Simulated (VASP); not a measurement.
# Settings for LiH: equation of state

LiH, Fm-3m (no. 225), 2 atoms in the cell. SCAN; PAW potentials Li_sv, H (PBE set). VASP 6.6.1.

Wanted: equilibrium volume within 0.2 %; bulk modulus within 1 %.

What the run is for: equation of state; Accuracy asked: standard.

The series start from Plane-wave cutoff (eV): 650; k-point mesh: 9 × 9 × 9; Volumes: 5 from 0.92 to 1.08; Precision mode (PREC): Accurate; Electronic threshold (eV): 1e-6; Start of each volume: each volume from scratch. Each series keeps the choices made before it, and each single choice may use up half of a tolerance. Times cover all steps of a run.

## Plane-wave cutoff (eV)

| Plane-wave cutoff (eV) | Equilibrium volume (Å³/atom) | Bulk modulus (GPa) | Time (s) |
|---|---|---|---|
| 400 | 8.02 | 49.19 | 39 |
| 500 | 7.959 | 37.42 | 39 |
| 580 | 7.979 | 38.78 | 39 |
| 650 | 7.98 | 41.96 | 48 |
| 750 | 7.971 | 34.09 | 86 |
| 880 | 7.965 | 34.72 | 95 |
| 1050 (reference) | 7.936 | 37.2 | 107 |

Chosen: 1050; the next looser run is off by more than half of the tolerance, so convergence isn't shown beyond this value.

## k-point mesh

| k-point mesh | Equilibrium volume (Å³/atom) | Bulk modulus (GPa) |
|---|---|---|
| 3 × 3 × 3 | 7.852 | 37.47 |
| 4 × 4 × 4 | 8.001 | 37 |
| 5 × 5 × 5 | 7.934 | 36.99 |
| 6 × 6 × 6 | 7.94 | 36.98 |
| 8 × 8 × 8 | 7.936 | 37.18 |
| 9 × 9 × 9 | 7.936 | 37.2 |
| 12 × 12 × 12 | 7.936 | 37.17 |
| 15 × 15 × 15 (reference) | 7.935 | 37.15 |

Chosen: 5 × 5 × 5, the loosest value from which every tighter one stays within half of the tolerance.

## Volumes

| Volumes | Equilibrium volume (Å³/atom) | Bulk modulus (GPa) | Time (s) |
|---|---|---|---|
| 5 from 0.88 to 1.12 | 7.95 | 37.9 | 48 |
| 5 from 0.92 to 1.08 | 7.934 | 36.99 | 51 |
| 7 from 0.91 to 1.09 (reference) | 7.946 | 38.03 | 70 |

Chosen: 7 from 0.91 to 1.09; the one before it in the list is off by more than half of the tolerance.

## Precision mode (PREC)

| Precision mode (PREC) | Equilibrium volume (Å³/atom) | Bulk modulus (GPa) |
|---|---|---|
| SingleN | 7.951 | 19.54 |
| Normal | 7.959 | 39.33 |
| Accurate (reference) | 7.946 | 38.03 |

Chosen: Accurate; the one before it in the list is off by more than half of the tolerance.

## Electronic threshold (eV)

| Electronic threshold (eV) | Equilibrium volume (Å³/atom) | Bulk modulus (GPa) |
|---|---|---|
| 0.001 | 7.941 | 40.85 |
| 0.0001 | 7.944 | 37.27 |
| 1e-5 | 7.946 | 38.02 |
| 1e-6 | 7.946 | 38.03 |
| 1e-7 (reference) | 7.946 | 38.05 |

Chosen: 1e-5.

## Start of each volume

| Start of each volume | Equilibrium volume (Å³/atom) | Bulk modulus (GPa) | Time (s) |
|---|---|---|---|
| each volume from scratch | 7.946 | 38.02 | 63 |
| orbitals of the volume before (WAVECAR) | 7.946 | 38.2 | 47 |

Chosen: each volume from scratch; no other choice that stays within half of the tolerance saves 30 % of the time.

## All choices together

| Input | Equilibrium volume (Å³/atom) | Bulk modulus (GPa) |
|---|---|---|
| the program's defaults (naive) | 7.93 | 42.27 |
| chosen settings | 7.946 | 38.02 |
| reference settings throughout | 7.946 | 37.86 |

The chosen settings stay within the tolerance of the reference run, but the reference itself isn't shown to be converged in: Plane-wave cutoff (eV).

## The input

INCAR:
```
SYSTEM = LiH
METAGGA = SCAN ; ISMEAR = 0
SIGMA = 0.03 ; LWAVE = .FALSE.
LCHARG = .FALSE. ; ISIF = 2
NSW = 0 ; PREC = Accurate
LASPH = .TRUE. ; LREAL = .FALSE.
ALGO = Normal ; EDIFF = 1E-5
NELM = 120 ; GGA_COMPAT = .FALSE.
ENCUT = 1050 ; EFERMI = MIDGAP
LMIXTAU = .TRUE. ; KPAR = 2
```

KPOINTS:
```
Automatic mesh
0
Gamma
  5 5 5
  0 0 0
```

POSCAR.step1:
```
LiH
1.0
    0.0000000000      1.9737168817      1.9737168817
    1.9737168817      0.0000000000      1.9737168817
    1.9737168817      1.9737168817      0.0000000000
Li H
1 1
Direct
    0.0000000000      0.0000000000      0.0000000000
    0.5000000000      0.5000000000      0.5000000000
```

POSCAR.step2:
```
LiH
1.0
    0.0000000000      1.9951720069      1.9951720069
    1.9951720069      0.0000000000      1.9951720069
    1.9951720069      1.9951720069      0.0000000000
Li H
1 1
Direct
    0.0000000000      0.0000000000      0.0000000000
    0.5000000000      0.5000000000      0.5000000000
```

POSCAR.step3:
```
LiH
1.0
    0.0000000000      2.0161753610      2.0161753610
    2.0161753610      0.0000000000      2.0161753610
    2.0161753610      2.0161753610      0.0000000000
Li H
1 1
Direct
    0.0000000000      0.0000000000      0.0000000000
    0.5000000000      0.5000000000      0.5000000000
```

POSCAR.step4:
```
LiH
1.0
    0.0000000000      2.0367500000      2.0367500000
    2.0367500000      0.0000000000      2.0367500000
    2.0367500000      2.0367500000      0.0000000000
Li H
1 1
Direct
    0.0000000000      0.0000000000      0.0000000000
    0.5000000000      0.5000000000      0.5000000000
```

POSCAR.step5:
```
LiH
1.0
    0.0000000000      2.0569171532      2.0569171532
    2.0569171532      0.0000000000      2.0569171532
    2.0569171532      2.0569171532      0.0000000000
Li H
1 1
Direct
    0.0000000000      0.0000000000      0.0000000000
    0.5000000000      0.5000000000      0.5000000000
```

POSCAR.step6:
```
LiH
1.0
    0.0000000000      2.0766964161      2.0766964161
    2.0766964161      0.0000000000      2.0766964161
    2.0766964161      2.0766964161      0.0000000000
Li H
1 1
Direct
    0.0000000000      0.0000000000      0.0000000000
    0.5000000000      0.5000000000      0.5000000000
```

POSCAR.step7:
```
LiH
1.0
    0.0000000000      2.0961059188      2.0961059188
    2.0961059188      0.0000000000      2.0961059188
    2.0961059188      2.0961059188      0.0000000000
Li H
1 1
Direct
    0.0000000000      0.0000000000      0.0000000000
    0.5000000000      0.5000000000      0.5000000000
```

Commands (each step's output is kept before the next begins):
```
cat potpaw_PBE.64/Li_sv/POTCAR potpaw_PBE.64/H/POTCAR > POTCAR
cp POSCAR.step1 POSCAR
mpirun -np 2 vasp_std > vasp.out
cp POSCAR.step2 POSCAR
mpirun -np 2 vasp_std > vasp.out
cp POSCAR.step3 POSCAR
mpirun -np 2 vasp_std > vasp.out
cp POSCAR.step4 POSCAR
mpirun -np 2 vasp_std > vasp.out
cp POSCAR.step5 POSCAR
mpirun -np 2 vasp_std > vasp.out
cp POSCAR.step6 POSCAR
mpirun -np 2 vasp_std > vasp.out
cp POSCAR.step7 POSCAR
mpirun -np 2 vasp_std > vasp.out
```

The chosen input took VASP 6.6.1 63 s on 2 cores (Intel Xeon Platinum 8488C (Sapphire Rapids)), a shared host.

## An input that fails: cutoff far too low, on coarse grids (PREC = Low)

It runs to its end, but against the unchanged starting input it is off by 8.8 % in the equilibrium volume, 65 % in the bulk modulus.

Changes against the starting input:
```
(all steps)
- PREC = Accurate
- NELM = 120
- ENCUT = 650
+ PREC = Low
+ NELM = 99
+ ENCUT = 300
```
